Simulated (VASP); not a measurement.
# ZrIr2 (Fd-3m) in VASP: notebook

The runs below take ZrIr2 through single point, with PBEsol.

Program: VASP 6.6.1. These are calculated values, not measurements. Logs are shortened: lines on timing, memory, paths and dates and some standing lists are left out, and cuts for length are marked.

### 1 The cell of the first run

The structure is cubic, space group Fd-3m (No. 227). The conventional cell has a = 7.359 Å, b = 7.359 Å, c = 7.359 Å, α = 90.00°, β = 90.00°, γ = 90.00°. Within 4.0 Å of Zr (site symmetry -43m) lie 12 Ir at 3.05 Å and 4 Zr at 3.19 Å. Within 3.4 Å of Ir (site symmetry -3m) lie 6 Ir at 2.60 Å and 6 Zr at 3.05 Å.

### 2 Single point, PBEsol

INCAR

```
PREC = Accurate ; ENCUT = 520
EDIFF = 1E-6 ; ISMEAR = -1
SIGMA = 0.3 ; LREAL = F
LASPH = T ; NELM = 100
ALGO = Normal ; ISIF = 2
LWAVE = F ; LCHARG = T
GGA = PS ; LELF = T
LVHAR = T ; NBANDS = 39
```

KPOINTS

```
Automatic mesh
0
Gamma
  6 6 6
```

POSCAR

```
ZrIr2
1.0
    0.0000000000      3.6795000000      3.6795000000
    3.6795000000      0.0000000000      3.6795000000
    3.6795000000      3.6795000000      0.0000000000
Zr Ir
2 4
Direct
    0.0000000000      0.0000000000      0.0000000000
    0.2500000000      0.2500000000      0.2500000000
    0.6250000000      0.6250000000      0.6250000000
    0.1250000000      0.6250000000      0.6250000000
    0.6250000000      0.6250000000      0.1250000000
    0.6250000000      0.1250000000      0.6250000000
```

Potentials or basis: VASP PAW PBE potentials, release 64 (Zr_sv, Ir).

Launch:

```sh
$ cat potpaw_PBE.64/Zr_sv/POTCAR potpaw_PBE.64/Ir/POTCAR > POTCAR
$ mpirun -np 1 vasp_std > vasp.out
```

OUTCAR:

```text
PREC = Accurate
   ENCUT = 520
   EDIFF = 1E-6
   ISMEAR = -1
   LREAL = F
   LASPH = T
   NELM = 100
   ISIF = 2
   GGA = PS

 ion  position               nearest neighbor table
   1  0.000  0.000  0.000-   3 3.05   3 3.05   3 3.05   4 3.05   5 3.05   6 3.05   6 3.05   5 3.05
                             4 3.05   5 3.05   6 3.05   4 3.05   2 3.19   2 3.19   2 3.19   2 3.19
   2  0.250  0.250  0.250-   4 3.05   5 3.05   6 3.05   3 3.05   3 3.05   3 3.05   5 3.05   4 3.05
                             5 3.05   6 3.05   4 3.05   6 3.05   1 3.19   1 3.19   1 3.19   1 3.19
   3  0.625  0.625  0.625-   4 2.60   5 2.60   6 2.60   5 2.60   6 2.60   4 2.60   1 3.05   2 3.05
                             1 3.05   2 3.05   1 3.05   2 3.05
   4  0.125  0.625  0.625-   3 2.60   5 2.60   6 2.60   3 2.60   5 2.60   6 2.60   1 3.05   2 3.05
                             2 3.05   1 3.05   2 3.05   1 3.05
   5  0.625  0.625  0.125-   3 2.60   3 2.60   4 2.60   6 2.60   6 2.60   4 2.60   1 3.05   2 3.05
                             1 3.05   2 3.05   1 3.05   2 3.05
   6  0.625  0.125  0.625-   3 2.60   5 2.60   3 2.60   4 2.60   5 2.60   4 2.60   1 3.05   2 3.05
                             1 3.05   2 3.05   2 3.05   1 3.05

  LATTYP: Found a face centered cubic cell.
 ALAT       =     7.3590000000

  Lattice vectors:

 A1 = (   0.0000000000,   3.6795000000,   3.6795000000)
 A2 = (   3.6795000000,   0.0000000000,   3.6795000000)
 A3 = (   3.6795000000,   3.6795000000,   0.0000000000)

Analysis of symmetry for initial positions (statically):
=====================================================================
 Subroutine PRICEL returns:
 Original cell was already a primitive cell.

 Routine SETGRP: Setting up the symmetry group for a
 face centered cubic supercell.

 Subroutine GETGRP returns: Found 48 space group operations
 (whereof 24 operations were pure point group operations)
 out of a pool of 48 trial point group operations.

The static configuration has the point symmetry T_d .
 The point group associated with its full space group is O_h .

Analysis of symmetry for dynamics (positions and initial velocities):
=====================================================================
 Subroutine PRICEL returns:
 Original cell was already a primitive cell.

 Routine SETGRP: Setting up the symmetry group for a
 face centered cubic supercell.

 Subroutine GETGRP returns: Found 48 space group operations
 (whereof 24 operations were pure point group operations)
 out of a pool of 48 trial point group operations.

The dynamic configuration has the point symmetry T_d .
 The point group associated with its full space group is O_h .

 Subroutine INISYM returns: Found 48 space group operations
 (whereof 24 operations are pure point group operations),
 and found     1 'primitive' translations

----------------------------------------------------------------------------------------

                                     Primitive cell

  volume of cell :      99.6314

  direct lattice vectors                    reciprocal lattice vectors
     0.000000000  3.679500000  3.679500000    -0.135888028  0.135888028  0.135888028
     3.679500000  0.000000000  3.679500000     0.135888028 -0.135888028  0.135888028
     3.679500000  3.679500000  0.000000000     0.135888028  0.135888028 -0.135888028

  length of vectors
     5.203598803  5.203598803  5.203598803     0.235364969  0.235364969  0.235364969

  position of ions in fractional coordinates (direct lattice)
     0.000000000  0.000000000  0.000000000
     0.250000000  0.250000000  0.250000000
     0.625000000  0.625000000  0.625000000
     0.125000000  0.625000000  0.625000000
     0.625000000  0.625000000  0.125000000
     0.625000000  0.125000000  0.625000000

  ion indices of the primitive-cell ions
   primitive index   ion index
                 1           1
                 2           2
                 3           3
                 4           4
                 5           5
                 6           6

----------------------------------------------------------------------------------------

 KPOINTS: Automatic mesh

Automatic generation of k-mesh.
 Grid dimensions read from file:
 generate k-points for:    6    6    6

 Generating k-lattice:

  Cartesian coordinates                     Fractional coordinates (reciprocal lattice)
    -0.022648005  0.022648005  0.022648005     0.166666667  0.000000000  0.000000000
     0.022648005 -0.022648005  0.022648005     0.000000000  0.166666667  0.000000000
     0.022648005  0.022648005 -0.022648005     0.000000000  0.000000000  0.166666667

  Length of vectors
     0.039227495  0.039227495  0.039227495

  Shift w.r.t. Gamma in fractional coordinates (k-lattice)
     0.000000000  0.000000000  0.000000000

 Subroutine IBZKPT returns following result:
 ===========================================

 Found     16 irreducible k-points:

 Following reciprocal coordinates:
            Coordinates               Weight
  0.000000  0.000000  0.000000      1.000000
  0.166667  0.000000  0.000000      8.000000
  0.333333  0.000000  0.000000      8.000000
  0.500000  0.000000  0.000000      4.000000
  0.166667  0.166667  0.000000      6.000000
  0.333333  0.166667  0.000000     24.000000
[... 8 lines left out ...]
 -0.333333  0.333333  0.166667     24.000000
 -0.333333  0.500000  0.166667     12.000000
   k-points           NKPTS =     16   k-points in BZ     NKDIM =     16   number of bands    NBANDS=     39
   number of dos      NEDOS =    301   number of ions     NIONS =      6
   total plane-waves  NPLWV =  64000
   dimension x,y,z NGX =    40 NGY =   40 NGZ =   40
   dimension x,y,z NGXF=    80 NGYF=   80 NGZF=   80
   ions per type =               2   4
   NGX,Y,Z   is equivalent  to a cutoff of  12.78, 12.78, 12.78 a.u.
   NGXF,Y,Z  is equivalent  to a cutoff of  25.56, 25.56, 25.56 a.u.
 SYSTEM =  unknown system
   PREC   = accura    normal or accurate (medium, high low for compatibility)
   ISTART =      0    job   : 0-new  1-cont  2-samecut
   ICHARG =      2    charge: 1-file 2-atom 10-const
   ISPIN  =      1    spin polarized calculation?
   LNONCOLLINEAR =      F non collinear calculations
   LSORBIT =      F    spin-orbit coupling
   LASPH  =      T    aspherical Exc in radial PAW
   ENCUT  =  520.0 eV  38.22 Ry    6.18 a.u.   9.68  9.68  9.68*2*pi/ulx,y,z
   NELM   =    100;   NELMIN=  2; NELMDL= -5     # of ELM steps
   EDIFF  = 0.1E-05   stopping-criterion for ELM
   LREAL  =      F    real-space projection
   EDIFFG = 0.1E-04   stopping-criterion for IOM
   NSW    =      0    number of steps for IOM
   IBRION =     -1    ionic relax: 0-MD 1-quasi-New 2-CG
   NFREE  =      0    steps in history (QN), initial steepest desc. (CG)
   ISIF   =      2    stress and relaxation
   ISYM   =      2    0-nonsym 1-usesym 2-fastsym
   POTIM  = 0.5000    time-step for ionic-motion
   TEBEG  =    0.0;   TEEND  =   0.0 temperature during run
   PSTRESS=    0.0 pullay stress
   NELECT =      60.0000    total number of electrons
   NUPDOWN=      -1.0000    fix difference up-down
   EMIN   =  10.00;   EMAX   =-10.00  energy-range for DOS
   EFERMI =   0.00;   METHOD = LEGACY
   ISMEAR =    -1;   SIGMA  =   0.30  broadening in eV -4-tet -1-fermi 0-gaus
   EFERMI_NEDOS =   21; number of points for ismear=-14 and -15
   IALGO  =     38    algorithm
   IMIX   =      4    mixing-type and parameters
     AMIX     =   0.40;   BMIX     =  1.00
     AMIX_MAG =   1.60;   BMIX_MAG =  1.00
  volume/ion in A,a.u.               =      16.61       112.06
  Fermi-wavevector in a.u.,A,eV,Ry     =   1.382483  2.612514 26.004258  1.911259
  Thomas-Fermi vector in A             =   2.507170
   LORBIT       =      0    0 simple, 1 ext, 2 COOP (PROOUT), +10 PAW based schemes
   GGA     = PS    functional components
   LHFCALC =     F    Hartree Fock is set to
   AEXX    =    0.0000 exact exchange contribution
   IVDW    =     0    specifies the selected vdW correction
   LEPSILON=     F    determine dielectric tensor
   LRPA    =     F    only Hartree local field effects (RPA)
 non-spin polarized calculation
  energy-cutoff  :      520.00
  volume of cell :       99.63
 maximum number of plane-waves:      2733
   NGX = 19   NGY = 19   NGZ = 19

 number of electron      60.0000002 magnetization

 Free energy of the ion-electron system (eV)
  ---------------------------------------------------
  ext. energy  EPLUGINS =         0.00000000
  ---------------------------------------------------
  free energy    TOTEN  =       -62.41127521 eV

  energy without entropy =      -60.76324569  energy(sigma->0) =      -61.58726045

 E-fermi :   9.9561     XC(G=0): -13.0141

 val. band max:        9.9417008735   @ k =   0.3333   0.0000   0.0000
 cond. band min:       9.9811676473   @ k =   0.5000   0.3333   0.0000
 fundamental gap:      0.0394667738
 Fermi energy:         9.9561341795

 k-point     1 :       0.0000    0.0000    0.0000
  band No.  band energies     occupation
      1     -39.1120      2.00000
      2     -39.0105      2.00000
      3     -17.2803      2.00000
      4     -17.2803      2.00000
      5     -17.2803      2.00000
      6     -16.9896      2.00000
[... 31 lines left out ...]
     38      12.2862      0.00085
     39      14.0085      0.00000

 k-point     2 :       0.1667    0.0000    0.0000
  band No.  band energies     occupation
      1     -39.1068      2.00000
      2     -39.0156      2.00000
      3     -17.2861      2.00000
      4     -17.2861      2.00000
      5     -17.2750      2.00000
      6     -16.9982      2.00000
[... 31 lines left out ...]
     38      12.5298      0.00038
     39      13.8156      0.00001

 k-point     3 :       0.3333    0.0000    0.0000
  band No.  band energies     occupation
      1     -39.0943      2.00000
      2     -39.0278      2.00000
      3     -17.2968      2.00000
      4     -17.2968      2.00000
      5     -17.2756      2.00000
      6     -17.0035      2.00000
[... 496 lines left out ...]
 k-point    15 :      -0.3333    0.3333    0.1667
  band No.  band energies     occupation
      1     -39.0733      2.00000
      2     -39.0485      2.00000
      3     -17.3449      2.00000
      4     -17.3230      2.00000
      5     -17.1874      2.00000
      6     -17.0838      2.00000
[... 31 lines left out ...]
     38      12.8380      0.00013
     39      13.1500      0.00005

 k-point    16 :      -0.3333    0.5000    0.1667
  band No.  band energies     occupation
      1     -39.0609      2.00000
      2     -39.0609      2.00000
      3     -17.3382      2.00000
      4     -17.3382      2.00000
      5     -17.1363      2.00000
      6     -17.1363      2.00000
[... 31 lines left out ...]
     38      12.9889      0.00008
     39      13.1464      0.00005

------------------------ aborting loop because EDIFF is reached ----------------------------------------

  FORCE on cell =-STRESS in cart. coord.  units (eV):
  Direction    XX          YY          ZZ          XY          YZ          ZX
  --------------------------------------------------------------------------------------
  -------------------------------------------------------------------------------------
  Total        0.3828736      0.3828736      0.3828736      0.0000000      0.0000000      0.0000000
  in kB        6.1570061      6.1570061      6.1570061      0.0000000      0.0000000      0.0000000
  external PRESSURE =       6.1570061 kB  Pullay stress =       0.0000000 kB

 VOLUME and BASIS-vectors are now :
 -----------------------------------------------------------------------------
  energy-cutoff  :      520.00
  volume of cell :       99.63
      direct lattice vectors                 reciprocal lattice vectors
     0.000000000  3.679500000  3.679500000    -0.135888028  0.135888028  0.135888028
     3.679500000  0.000000000  3.679500000     0.135888028 -0.135888028  0.135888028
     3.679500000  3.679500000  0.000000000     0.135888028  0.135888028 -0.135888028

 POSITION                                       TOTAL-FORCE (eV/Angst)
 -----------------------------------------------------------------------------------
      0.00000      0.00000      0.00000         0.000000     -0.000000     -0.000000
      1.83975      1.83975      1.83975         0.000000      0.000000      0.000000
      4.59938      4.59938      4.59938        -0.000000     -0.000000      0.000000
      4.59938      2.75963      2.75963        -0.000000     -0.000000      0.000000
      2.75963      2.75963      4.59938        -0.000000     -0.000000      0.000000
      2.75963      4.59938      2.75963        -0.000000     -0.000000     -0.000000
 -----------------------------------------------------------------------------------
    total drift:                                0.000000      0.000000      0.000000

  FREE ENERGIE OF THE ION-ELECTRON SYSTEM (eV)
  ---------------------------------------------------
  free  energy   TOTEN  =       -62.4112752143 eV

  energy  without entropy=      -60.7632456880  energy(sigma->0) =      -61.58726045
```

Run time: 86 s. Hardware: 1 thread of Intel Xeon 8259CL, shared host; peak memory 0.26 GiB.

What came out:

```yaml
Free_energy: -62.4113 eV
Pressure: 0.6 GPa
Band_gap_on_the_k_mesh: zero (bands 30 and 31 overlap by 1.17 eV)
```

Caveat: so wide a smearing shifts energies and pressures; the PAW data sets were made with another functional, which shifts forces and pressure a little; spin-orbit coupling is left out, which moves the levels of the heavy elements.

### 3 Single point, PBEsol

INCAR

```
SYSTEM = ZrIr2
PREC = Accurate ; ENCUT = 520
EDIFF = 1E-6 ; ISMEAR = -1
SIGMA = 0.2 ; LREAL = .False.
LASPH = .True. ; NELM = 60
ALGO = Normal ; ISIF = 2
LWAVE = .False. ; LCHARG = .False.
GGA = PS ; NBANDS = 39
```

KPOINTS

```
Automatic mesh
0
Gamma
  6 6 6
  0 0 0
```

POSCAR is that of step 2.

Potentials or basis: VASP PAW PBE potentials, release 64 (Zr_sv, Ir).

Launch:

```sh
$ cat potpaw_PBE.64/Zr_sv/POTCAR potpaw_PBE.64/Ir/POTCAR > POTCAR
$ mpirun -np 1 vasp_std > vasp.out
```

Run time: 1.8 min. Hardware: 1 thread of Intel Xeon 8259CL, shared host; peak memory 0.26 GiB.

Results (log left out):

```yaml
Free_energy: -61.9515 eV
Pressure: -0.3 GPa
Band_gap_on_the_k_mesh: zero (bands 30 and 31 overlap by 1.17 eV)
```

Levels at points of the mesh, in eV from the Fermi level:
| k point | band 27 | band 28 | band 29 | band 30 | band 31 | band 32 | band 33 | band 34 |
| --- | --- | --- | --- | --- | --- | --- | --- | --- |
| (0.00, 0.00, 0.00) | -0.89 | -0.89 | -0.84 | -0.84 | -0.84 | 1.00 | 1.66 | 1.66 |
| (0.50, 0.00, 0.00) | -1.04 | -0.51 | -0.51 | 0.03 | 0.03 | 0.53 | 0.53 | 0.61 |
| (0.50, 0.50, 0.00) | -0.94 | -0.94 | -0.84 | -0.84 | -0.14 | -0.14 | 1.43 | 1.43 |

Caveat: the PAW data sets were made with another functional, which shifts forces and pressure a little; spin-orbit coupling is left out, which moves the levels of the heavy elements.

### 4 Single point, PBEsol

INCAR

```
PREC     = Accurate       # precision mode
ENCUT    = 520            # plane-wave cutoff, eV
EDIFF    = 1E-6           # SCF threshold, eV
ISMEAR   = -1             # smearing method
SIGMA    = 0.1            # smearing width, eV
LREAL    = F              # projectors in reciprocal space
LASPH    = T              # aspherical terms in the spheres
NELM     = 100            # most SCF steps
ALGO     = Normal         # electronic algorithm
ISIF     = 2              # what is computed and relaxed
LWAVE    = F              # write WAVECAR
LCHARG   = T              # write CHGCAR
GGA      = PS             # functional
LELF     = T              # ELF
LVHAR    = T            
NBANDS   = 39             # bands
```

KPOINTS

```
Automatic mesh
0
Gamma
  6 6 6
```

POSCAR is that of step 3.

Launch:

```sh
$ cat potpaw_PBE.64/Zr_sv/POTCAR potpaw_PBE.64/Ir/POTCAR > POTCAR
$ mpirun -np 1 vasp_std > vasp.out
```

It took 2 min on 1 thread of Intel Xeon 8259CL, shared host; peak memory 0.26 GiB.

Results (log left out):

```yaml
Free_energy: -61.6802 eV
Pressure: -0.9 GPa
Band_gap_on_the_k_mesh: zero (bands 30 and 31 overlap by 1.17 eV)
```

Levels at points of the mesh, in eV from the Fermi level:
```tsv
k point	band 27	band 28	band 29	band 30	band 31	band 32	band 33	band 34
(0.00, 0.00, 0.00)	-0.90	-0.90	-0.88	-0.88	-0.88	0.99	1.63	1.63
(0.50, 0.00, 0.00)	-1.05	-0.52	-0.52	-0.01	-0.01	0.49	0.49	0.59
(0.50, 0.50, 0.00)	-0.95	-0.95	-0.85	-0.85	-0.17	-0.17	1.39	1.39
```

Caveat: the PAW data sets were made with another functional, which shifts forces and pressure a little; spin-orbit coupling is left out, which moves the levels of the heavy elements.

(Continued in part 2 of 2.)
